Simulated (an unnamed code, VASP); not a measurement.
# MnAu2 in two plane-wave programs, part 2 of 2

One calculation is typed for both programs; each brings its own data sets and cutoff. How far apart do they land?  The cell comes out of the VASP series on this material, whose earlier steps may have relaxed, scaled or displaced it; both programs get it as it stands.

VASP 6.6.1 and the unnamed code.

So far: Starting point; the unnamed code: relaxation of cell and atoms, PBEsol.

### Step 3. VASP: relaxation of cell and atoms, PBEsol

Level of this step: PBEsol, spin-polarised from a ferromagnetic start (one magnetic atom a cell); plane waves and PAW (Au, Mn_pv) (VASP).

The same cell, functional, mesh and smearing now go to VASP, with its own data sets and cutoff.

Lines of VASP's logs that name or quote its potential files are left out.

Contents of INCAR:

```
SYSTEM = MnAu2
PREC = Accurate
ENCUT = 450
EDIFF = 1E-06
NELM = 100
ISMEAR = 1
SIGMA = 0.15
LREAL = .FALSE.
ALGO = Normal
GGA = PS
NBANDS = 28
ISPIN = 2
MAGMOM = 0 0 4
LASPH = .TRUE.
LMAXMIX = 4
LORBIT = 11
LWAVE = .FALSE.
LCHARG = .FALSE.
KPAR = 4
IBRION = 2
NSW = 50
ISIF = 3
EDIFFG = -0.006
```

Contents of POSCAR:

```
MnAu2
1.0
   -1.6686666194      1.6686666194      4.3035025456
    1.6686666194     -1.6686666194      4.3035025456
    1.6686666194      1.6686666194     -4.3035025456
Au Mn
2 1
Direct
    0.3391269458      0.3391269458      0.0000000000
    0.6608730542      0.6608730542      0.0000000000
    0.0000000000      0.0000000000      0.0000000000
```

Contents of KPOINTS:

```
Automatic mesh
0
Gamma
14 14 14
0 0 0
```

PAW data sets: Au and Mn_pv (PBE family, release 64).

Launch:

```bash
$ mpirun -np 4 vasp_std
```

Numbers of over 12 decimals in the logs are rounded to 6 here.

What it wrote:

```text
[banner, memory and clock lines left out]
running    4 mpi-ranks, on    1 nodes
 distrk:  each k-point on    1 cores,    4 groups
 distr:  one band on    1 cores,    1 groups

 POSCAR found type information on POSCAR AuMn
 POSCAR found :  2 types and       3 ions
|                                                                             |
|               ----> ADVICE to this user running VASP <----                  |
|                                                                             |
|     You enforced a specific xc type in the INCAR file but a different       |
|     [... a line on the potential file left out ...]
|     I HOPE YOU KNOW WHAT YOU ARE DOING!                                     |
|                                                                             |

 LDA part: xc-table for (Slater+PW92), standard interpolation
 POSCAR, INCAR and KPOINTS ok, starting setup
 FFT: planning ... GRIDC
 FFT: planning ... GRID_SOFT
 FFT: planning ... GRID
 WAVECAR not read
 entering main loop
       N       E                     dE             d eps       ncg     rms          rms(c)
DAV:   1     0.276574166448E+03    0.27657E+03   -0.16806E+04 27908   0.122E+03
DAV:   2    -0.846077072856E+01   -0.28503E+03   -0.26788E+03 27932   0.338E+02
DAV:   3    -0.192612856610E+02   -0.10801E+02   -0.10635E+02 30468   0.736E+01
DAV:   4    -0.193711174295E+02   -0.10983E+00   -0.10978E+00 30600   0.727E+00
DAV:   5    -0.193731125148E+02   -0.19951E-02   -0.19951E-02 29508   0.985E-01    0.164E+01
DAV:   6    -0.180822451557E+02    0.12909E+01   -0.57821E+00 29208   0.270E+01    0.110E+01
DAV:   7    -0.179168003275E+02    0.16544E+00   -0.17852E+00 29428   0.269E+01    0.890E+00
DAV:   8    -0.177422796906E+02    0.17452E+00   -0.33882E-01 29456   0.681E+00    0.396E+00
DAV:   9    -0.177333244621E+02    0.89552E-02   -0.43514E-02 31608   0.254E+00    0.166E+00
DAV:  10    -0.177353184409E+02   -0.19940E-02   -0.13053E-02 29380   0.117E+00    0.224E-01
DAV:  11    -0.177356203217E+02   -0.30188E-03   -0.10818E-03 29264   0.350E-01    0.737E-02
DAV:  12    -0.177356436197E+02   -0.23298E-04   -0.14029E-04 29828   0.850E-02    0.367E-02
DAV:  13    -0.177356434984E+02    0.12129E-06   -0.85614E-06 30148   0.215E-02
   1 F= -.17735643E+02 E0= -.17735498E+02  d E =-.177356E+02  mag=     3.9639
[...]
2 F= -.17735573E+02 E0= -.17735417E+02  d E =0.706985E-04  mag=     3.9609
[...]
3 F= -.17735631E+02 E0= -.17735481E+02  d E =0.124026E-04  mag=     3.9627
 curvature:  -0.22 expect dE=-0.308E-04 dE for cont linesearch -0.280E-04
 ZBRENT: interpolating
 opt :   0.1862  next Energy=   -17.735650 (dE=-0.655E-05)
 bond charge predicted
       N       E                     dE             d eps       ncg     rms          rms(c)
DAV:   1    -0.177357534499E+02   -0.12193E-03   -0.14810E-03 29484   0.371E-01    0.878E-02
DAV:   2    -0.177356616494E+02    0.91800E-04   -0.34578E-04 29300   0.232E-01    0.823E-02
DAV:   3    -0.177356435885E+02    0.18061E-04   -0.58091E-05 29400   0.129E-01    0.291E-02
DAV:   4    -0.177356419083E+02    0.16802E-05   -0.66332E-06 28780   0.277E-02    0.131E-02
DAV:   5    -0.177356414890E+02    0.41928E-06   -0.46669E-07 14388   0.692E-03
   4 F= -.17735641E+02 E0= -.17735494E+02  d E =0.200937E-05  mag=     3.9634
 curvature:  -0.05 expect dE=-0.232E-06 dE for cont linesearch -0.914E-07
 trial: gam= 0.00000 g(F)=  0.769E-06 g(S)=  0.376E-05 ort =-0.112E-04 (trialstep = 0.837E+00)
 search vector abs. value=  0.453E-05
 reached required accuracy - stopping structural energy minimisation
```

Hardware: 4 MPI ranks of Intel Xeon 6975P-C (Granite Rapids), shared host.

Parts of OUTCAR (step 3):

```text
ion  position               nearest neighbor table
   1  0.339  0.339  0.000-   3 2.74   3 2.74   3 2.74   3 2.74   2 2.77   2 2.81   2 2.81   2 2.81
                             2 2.81   3 2.92
   2  0.661  0.661  0.000-   3 2.74   3 2.74   3 2.74   3 2.74   1 2.77   1 2.81   1 2.81   1 2.81
                             1 2.81   3 2.92
   3  0.000  0.000  0.000-   2 2.74   2 2.74   2 2.74   1 2.74   2 2.74   1 2.74   1 2.74   1 2.74
                             1 2.92   2 2.92

  LATTYP: Found a body centered tetragonal cell.
 ALAT       =     3.3373332388
 C/A-ratio  =     2.5790067923

 Subroutine GETGRP returns: Found 16 space group operations
 (whereof 16 operations were pure point group operations)

The static configuration has the point symmetry D_4h.

 Found    244 irreducible k-points:

   k-points           NKPTS =    244   k-points in BZ     NKDIM =    244   number of bands    NBANDS=     28

   dimension x,y,z NGX =    36 NGY =   36 NGZ =   36
   dimension x,y,z NGXF=    72 NGYF=   72 NGZF=   72

   ENCUT  =  450.0 eV  33.07 Ry    5.75 a.u.   8.49  8.49  8.49*2*pi/ulx,y,z

   NELECT =      35.0000    total number of electrons

 k-points in reciprocal lattice and weights: Automatic mesh
   0.00000000  0.00000000  0.00000000       0.000
   0.07142857  0.00000000  0.00000000       0.003
   0.14285714  0.00000000  0.00000000       0.003
   0.21428571  0.00000000  0.00000000       0.003
   0.28571429  0.00000000 -0.00000000       0.003
   0.35714286  0.00000000 -0.00000000       0.003
   0.42857143  0.00000000  0.00000000       0.003
   0.50000000  0.00000000 -0.00000000       0.001
   0.07142857  0.07142857  0.00000000       0.003
[...]
-0.42857143 -0.42857143  0.42857143       0.001
   0.50000000  0.50000000  0.50000000       0.000

 average (electrostatic) potential at core
       1 -64.5786       2 -64.5786       3 -65.3324

 E-fermi :   9.1922

 spin component 1
 k-point     1 :       0.0000    0.0000    0.0000
  band No.  band energies     occupation
    ...
     15       6.2443      1.00000
     16       6.7290      1.00000
     17       6.7290      1.00000
     18       7.1829      1.00000
     19       7.5681      1.00000
     20      11.5213     -0.00000
     21      11.8050     -0.00000
     22      18.5538      0.00000
     23      18.5538      0.00000
     24      18.8676      0.00000
    ...

 k-point     2 :       0.0714    0.0000    0.0000
  band No.  band energies     occupation
    ...
     15       6.2480      1.00000
     16       6.7216      1.00000
     17       6.9706      1.00000
     18       7.1697      1.00000
     19       7.6326      1.00000
     20      11.2205     -0.00000
     21      12.3103      0.00000
     22      17.1647      0.00000
     23      18.0765      0.00000
     24      18.2629      0.00000
    ...

 k-point     3 :       0.1429    0.0000    0.0000
  band No.  band energies     occupation
    ...
     15       6.3098      1.00000
     16       6.7040      1.00000
     17       7.1374      1.00000
     18       7.2951      1.00000
     19       7.7929      1.00000
     20      10.9222     -0.00000
     21      13.1558      0.00000
     22      15.2380      0.00000
     23      16.8631      0.00000
     24      18.0540      0.00000
    ...

 k-point     4 :       0.2143    0.0000    0.0000
  band No.  band energies     occupation
    ...
     15       6.4014      1.00000
     16       6.7067      1.00000
     17       7.1010      1.00000
     18       7.5530      1.00000
     19       7.9428      1.00000
     20      10.6130     -0.00000
     21      13.2739      0.00000
     22      14.2191      0.00000
     23      15.8710      0.00000
     24      18.1089      0.00000
    ...

 k-point     5 :       0.2857    0.0000   -0.0000
  band No.  band energies     occupation
    ...
     15       6.4772      1.00000
     16       6.8141      1.00000
     17       7.0715      1.00000
     18       7.7531      1.00000
     19       7.9728      1.00000
     20      10.1730     -0.00000
     21      11.5343     -0.00000
     22      14.5298      0.00000
     23      15.9910      0.00000
     24      18.4763      0.00000
    ...

 k-point     6 :       0.3571    0.0000   -0.0000
  band No.  band energies     occupation
    ...
     15       6.5371      1.00000
     16       7.0377      1.00000
     17       7.0679      1.00000
     18       7.8415      1.00000
     19       7.9169      1.00000
     20       9.4727     -0.01189
     21      10.0679     -0.00000
     22      14.1165      0.00000
     23      17.2962      0.00000
     24      19.1484      0.00000
    ...

  Total        0.0108101      0.0108101      0.0004119      0.0000000      0.0000000      0.0000000
  in kB        0.3614635      0.3614635      0.0137715      0.0000000      0.0000000      0.0000000
  external PRESSURE =       0.2455662 kB  Pullay stress =       0.0000000 kB

  energy-cutoff  :      450.00
  volume of cell :       47.92
      direct lattice vectors                 reciprocal lattice vectors
    -1.668502809  1.668502809  4.302897816     0.000000000  0.299669858  0.116200761
     1.668502809 -1.668502809  4.302897816     0.299669858  0.000000000  0.116200761
     1.668502809  1.668502809 -4.302897816     0.299669858  0.299669858  0.000000000

 POSITION                                       TOTAL-FORCE (eV/Angst)
 -----------------------------------------------------------------------------------
      0.00000      0.00000      2.91844        -0.000000     -0.000000     -0.002824
      0.00000      0.00000      5.68736         0.000000      0.000000      0.002824
      0.00000      0.00000      0.00000         0.000000      0.000000     -0.000000
 -----------------------------------------------------------------------------------
    total drift:                               -0.000000     -0.000000     -0.000000

  FREE ENERGIE OF THE ION-ELECTRON SYSTEM (eV)
  ---------------------------------------------------
  free  energy   TOTEN  =       -17.7356414890 eV

  energy  without entropy=      -17.7351994656  energy(sigma->0) =      -17.73549415

 reached required accuracy - stopping structural energy minimisation

 total charge
# of ion       s       p       d       tot
------------------------------------------
    1        0.631   0.429   8.681   9.742
    2        0.631   0.429   8.681   9.742
    3        0.272   6.225   4.961  11.458
--------------------------------------------------
tot          1.534   7.083  22.324  30.941

 magnetization (x)
# of ion       s       p       d       tot
------------------------------------------
    1       -0.033  -0.026   0.097   0.038
    2       -0.033  -0.026   0.097   0.038
    3        0.025   0.015   3.741   3.781
--------------------------------------------------
tot         -0.042  -0.038   3.936   3.856

[... 6 further parts left out ...]
```

CONTCAR:

```
MnAu2
   1.00000000000000
    -1.6685028091616603    1.6685028091616603    4.3028978161906766
     1.6685028091616603   -1.6685028091616603    4.3028978161906766
     1.6685028091616603    1.6685028091616603   -4.3028978161906766
  Au              Mn
     2     1
Direct
     0.3391250195685558    0.3391250195685558    0.0000000000000000
     0.6608749804314442    0.6608749804314442    0.0000000000000000
     0.0000000000000000    0.0000000000000000    0.0000000000000000
```

### Step 4. Side by side

Known differences besides the PAW data sets themselves: both relaxations stop at a tolerance, which leaves soft axes loose, and VASP keeps its plane-wave basis; the data sets hold 53 valence electrons in the unnamed code (default PAW (the set named soft_2) files) and 35 in VASP; the cutoff is 420 eV in the unnamed code and 450 eV in VASP; the unnamed code makes its cores anew for this functional, VASP keeps those of its PBE data sets; the unnamed code adds a Pulay correction to the stress that steers its cell, VASP none; site moments are counted in spheres of each program's own size. Total energies have different zeros and are not compared.

Compared:

```
                                         quantity  unnamed  VASP  difference
                                      volume (Å³)   48.01  47.92     +0.20 %
edge a after relaxation, in the typed setting (Å)   4.910  4.907     +0.05 %
                                total moment (μB)    3.96   3.96        0.00
                               moment on Mn3 (μB)    3.79   3.78       +0.01
                               moment on Au1 (μB)    0.06   0.04       +0.02
                               moment on Au2 (μB)    0.06   0.04       +0.02
```

The walks stopped with 0.01 GPa left in the unnamed code and 0.02 GPa in VASP; each walk ends within a tolerance, so the volume difference is uncertain by about these residues over the bulk modulus, most in soft cells.

### Step 5. VASP: relaxation of cell and atoms, LDA

The relaxed volume is the usual yardstick between codes: its relative difference is about their pressure difference at one cell divided by the bulk modulus. The cell compared in this pair holds 46.39 Å³, against 47.93 Å³ for the pair before.

INCAR: that of step 3 with these lines changed.

```diff
@@ -9,3 +9,3 @@
 ALGO = Normal
-GGA = PS
+GGA = CA
 NBANDS = 28
```

Contents of POSCAR:

```
MnAu2
1.0
   -1.6538495312      1.6538495312      4.2404557413
    1.6538495312     -1.6538495312      4.2404557413
    1.6538495312      1.6538495312     -4.2404557413
Au Mn
2 1
Direct
    0.3389249264      0.3389249264      0.0000000000
    0.6610750736      0.6610750736      0.0000000000
    0.0000000000      0.0000000000      0.0000000000
```

KPOINTS is that of step 3.

PAW data sets: Au and Mn_pv (LDA family, release 64).

Launch:

```bash
$ mpirun -np 4 vasp_std
```

What it wrote:

```text
[banner, memory and clock lines left out]
running    4 mpi-ranks, on    1 nodes
[...]
LDA part: xc-table for (Slater(with rela. corr.)+CA(PZ))
 , standard interpolation
 POSCAR, INCAR and KPOINTS ok, starting setup
[...]
entering main loop
       N       E                     dE             d eps       ncg     rms          rms(c)
DAV:   1     0.279283757739E+03    0.27928E+03   -0.16754E+04 27680   0.122E+03
DAV:   2    -0.924477798865E+01   -0.28853E+03   -0.27137E+03 27940   0.341E+02
DAV:   3    -0.202542795121E+02   -0.11010E+02   -0.10837E+02 30216   0.746E+01
DAV:   4    -0.203665399964E+02   -0.11226E+00   -0.11221E+00 30788   0.741E+00
[...]
DAV:  12    -0.187423652982E+02   -0.22389E-04   -0.11710E-04 29644   0.828E-02    0.348E-02
DAV:  13    -0.187423635066E+02    0.17917E-05   -0.72612E-06 30516   0.205E-02    0.160E-02
DAV:  14    -0.187423632160E+02    0.29055E-06   -0.12478E-06 18744   0.888E-03
   1 F= -.18742363E+02 E0= -.18742250E+02  d E =-.187424E+02  mag=     3.8032
[... from here on, the cycles between the ionic steps are left out ...]
   2 F= -.18742336E+02 E0= -.18742224E+02  d E =0.274277E-04  mag=     3.8001
   3 F= -.18742366E+02 E0= -.18742253E+02  d E =-.291759E-05  mag=     3.8015
   4 F= -.18742371E+02 E0= -.18742258E+02  d E =-.792122E-05  mag=     3.8024
[...]
reached required accuracy - stopping structural energy minimisation
```

OUTCAR, selected parts (step 5):

```text
  Total       -0.0079643     -0.0079643     -0.0046607      0.0000000      0.0000000      0.0000000
  in kB       -0.2751757     -0.2751757     -0.1610338      0.0000000      0.0000000      0.0000000
  external PRESSURE =      -0.2371284 kB  Pullay stress =       0.0000000 kB

 POSITION                                       TOTAL-FORCE (eV/Angst)
 -----------------------------------------------------------------------------------
      0.00000      0.00000      2.87391         0.000000      0.000000     -0.001653
      0.00000      0.00000      5.60563        -0.000000     -0.000000      0.001653
      0.00000      0.00000      0.00000         0.000000      0.000000     -0.000000
 -----------------------------------------------------------------------------------
    total drift:                                0.000000      0.000000      0.000000

  FREE ENERGIE OF THE ION-ELECTRON SYSTEM (eV)
  ---------------------------------------------------
  free  energy   TOTEN  =       -18.7423711372 eV

  energy  without entropy=      -18.7420315202  energy(sigma->0) =      -18.74225793

 magnetization (x)
# of ion       s       p       d       tot
------------------------------------------
    1       -0.030  -0.025   0.103   0.049
    2       -0.030  -0.025   0.103   0.049
    3        0.019   0.008   3.563   3.591
--------------------------------------------------
tot         -0.040  -0.041   3.770   3.689

[... 2 parts as in an earlier step ...]

[... 2 further parts left out ...]
[key lines of the parts left out:]
E-fermi :   9.6371
```

### Step 6. The unnamed code: relaxation of cell and atoms, LDA

The same cell, functional (in two slightly different forms), mesh and smearing now go to the unnamed code, which takes its cutoff from its data sets.

The cell comes out of the VASP series on this material, whose earlier steps may have relaxed, scaled or displaced it; both programs get it as it stands.

Contents of input.yaml:

```yaml
crystal:
  lattice:
    - [-1.6538495312, 1.6538495312, 4.2404557413]
    - [1.6538495312, -1.6538495312, 4.2404557413]
    - [1.6538495312, 1.6538495312, -4.2404557413]
  atoms:
    - { symbol: Au, position: [0.3389249264, 0.3389249264, 0.0] }
    - { symbol: Au, position: [0.6610750736, 0.6610750736, 0.0] }
    - { symbol: Mn, position: [0.0, 0.0, 0.0], spin: 4.0 }
hamiltonian:
  xc: lda
  pseudopotentials: { kind: paw }
magnetization:
  spin_polarized: true
kpoints:
  mp_grid: { grid: [14, 14, 14] }
scf:
  occupations: { method: methfessel_paxton, width: 0.15 }
relax:
  f_tol: 0.01
  max_steps: 60
  cell: { stress_tol: 0.05 }
output:
  forces: true
  stress: true
```

Launch:

```bash
$ dft run input.yaml --threads 4 --pin off --max-ram 9216MiB --backend cpu --events-out ev --progress --plain --runs-dir out
```

What it wrote:

```text
[...]
Crystal: 3 atoms, lattice volume = 46.394 Å³
Basis set: ecut = 420 eV, 907 PW (Γ), FFT grids on a1+a3, a2+a3, a3
Bands: 35, of which v1, the nominal top of the filled ones, is band 27 counted from 1 (26 counted from 0)
Symmetry: 16 space group operations
[...]
k-points: 244 of 2744
[...]
--- Relaxed structure (1 steps of the walk, 1 accepted, 1 SCFs on fresh bases) ---
[...]
cell:  # Å, volume = 46.3943 Å³
    - [-1.6538495312, 1.6538495312, 4.2404557413]
    - [1.6538495312, -1.6538495312, 4.2404557413]
    - [1.6538495312, 1.6538495312, -4.2404557413]
  atoms:
    - { symbol: Au, position: [0.338925, 0.338925, 0.0] }
    - { symbol: Au, position: [0.661075, 0.661075, 0.0] }
    - { symbol: Mn, position: [0.0, 0.0, 0.0] }
[key lines of the parts left out:]
SCF converged after 5 iterations
Magnetization: 3.8403 μB (28.4201 up, 24.5799 down)
Free energy (F): -29571.062923 eV
Fermi energy:    19.910592 eV
P = ⅓ Tr σ = -0.0001 GPa (-0.001 kbar)
```

Wall time 25 s (4 threads of Arm Neoverse V1, shared host); peak memory 0.78 GiB.

### Step 7. Differences

What differs besides the data sets and the points named for the pairs above, as far as they apply: the two LDA forms differ slightly; the unnamed code makes its cores anew for this functional, VASP keeps those of its LDA data sets. Total energies have different zeros and are not compared.

Both answers:

```
                                         quantity  unnamed  VASP  difference
                                      volume (Å³)   46.39  46.37     +0.05 %
edge a after relaxation, in the typed setting (Å)   4.843  4.842     +0.02 %
                                total moment (μB)    3.84   3.80       +0.04
                               moment on Mn3 (μB)    3.64   3.59       +0.05
                               moment on Au1 (μB)    0.07   0.05       +0.02
                               moment on Au2 (μB)    0.07   0.05       +0.02
```

The walks stopped with 0.00 GPa left in the unnamed code and -0.02 GPa in VASP; each walk ends within a tolerance, so the volume difference is uncertain by about these residues over the bulk modulus, most in soft cells.

### Step 8. Summary of results

| Quantity | Value |
| --- | --- |
| difference in volume (relaxation of cell and atoms, PBEsol) | 0.20 % |
| difference in volume (relaxation of cell and atoms, LDA) | 0.050 % |

The difference in volume is 0.20 % (relaxation of cell and atoms, PBEsol), within the 1.2 % picked in this series as the mark of a large difference, as far as the stopping tolerances let one tell. Differences of this kind measure data sets and numerical settings, not the functional's error against experiment.

[Lines on the potential files, build, host, timing and source positions are cut from VASP's logs without a mark.]

[Logs are printed without paths, hosts, clocks, repeated set-up lines and the standing remarks that a program may print on its own settings, such as how far it seeks lower states.]

[Hosts, paths, dates, database ids (printed as entryN), source tags and the programs' standing remarks are cut or masked in the printed files.]
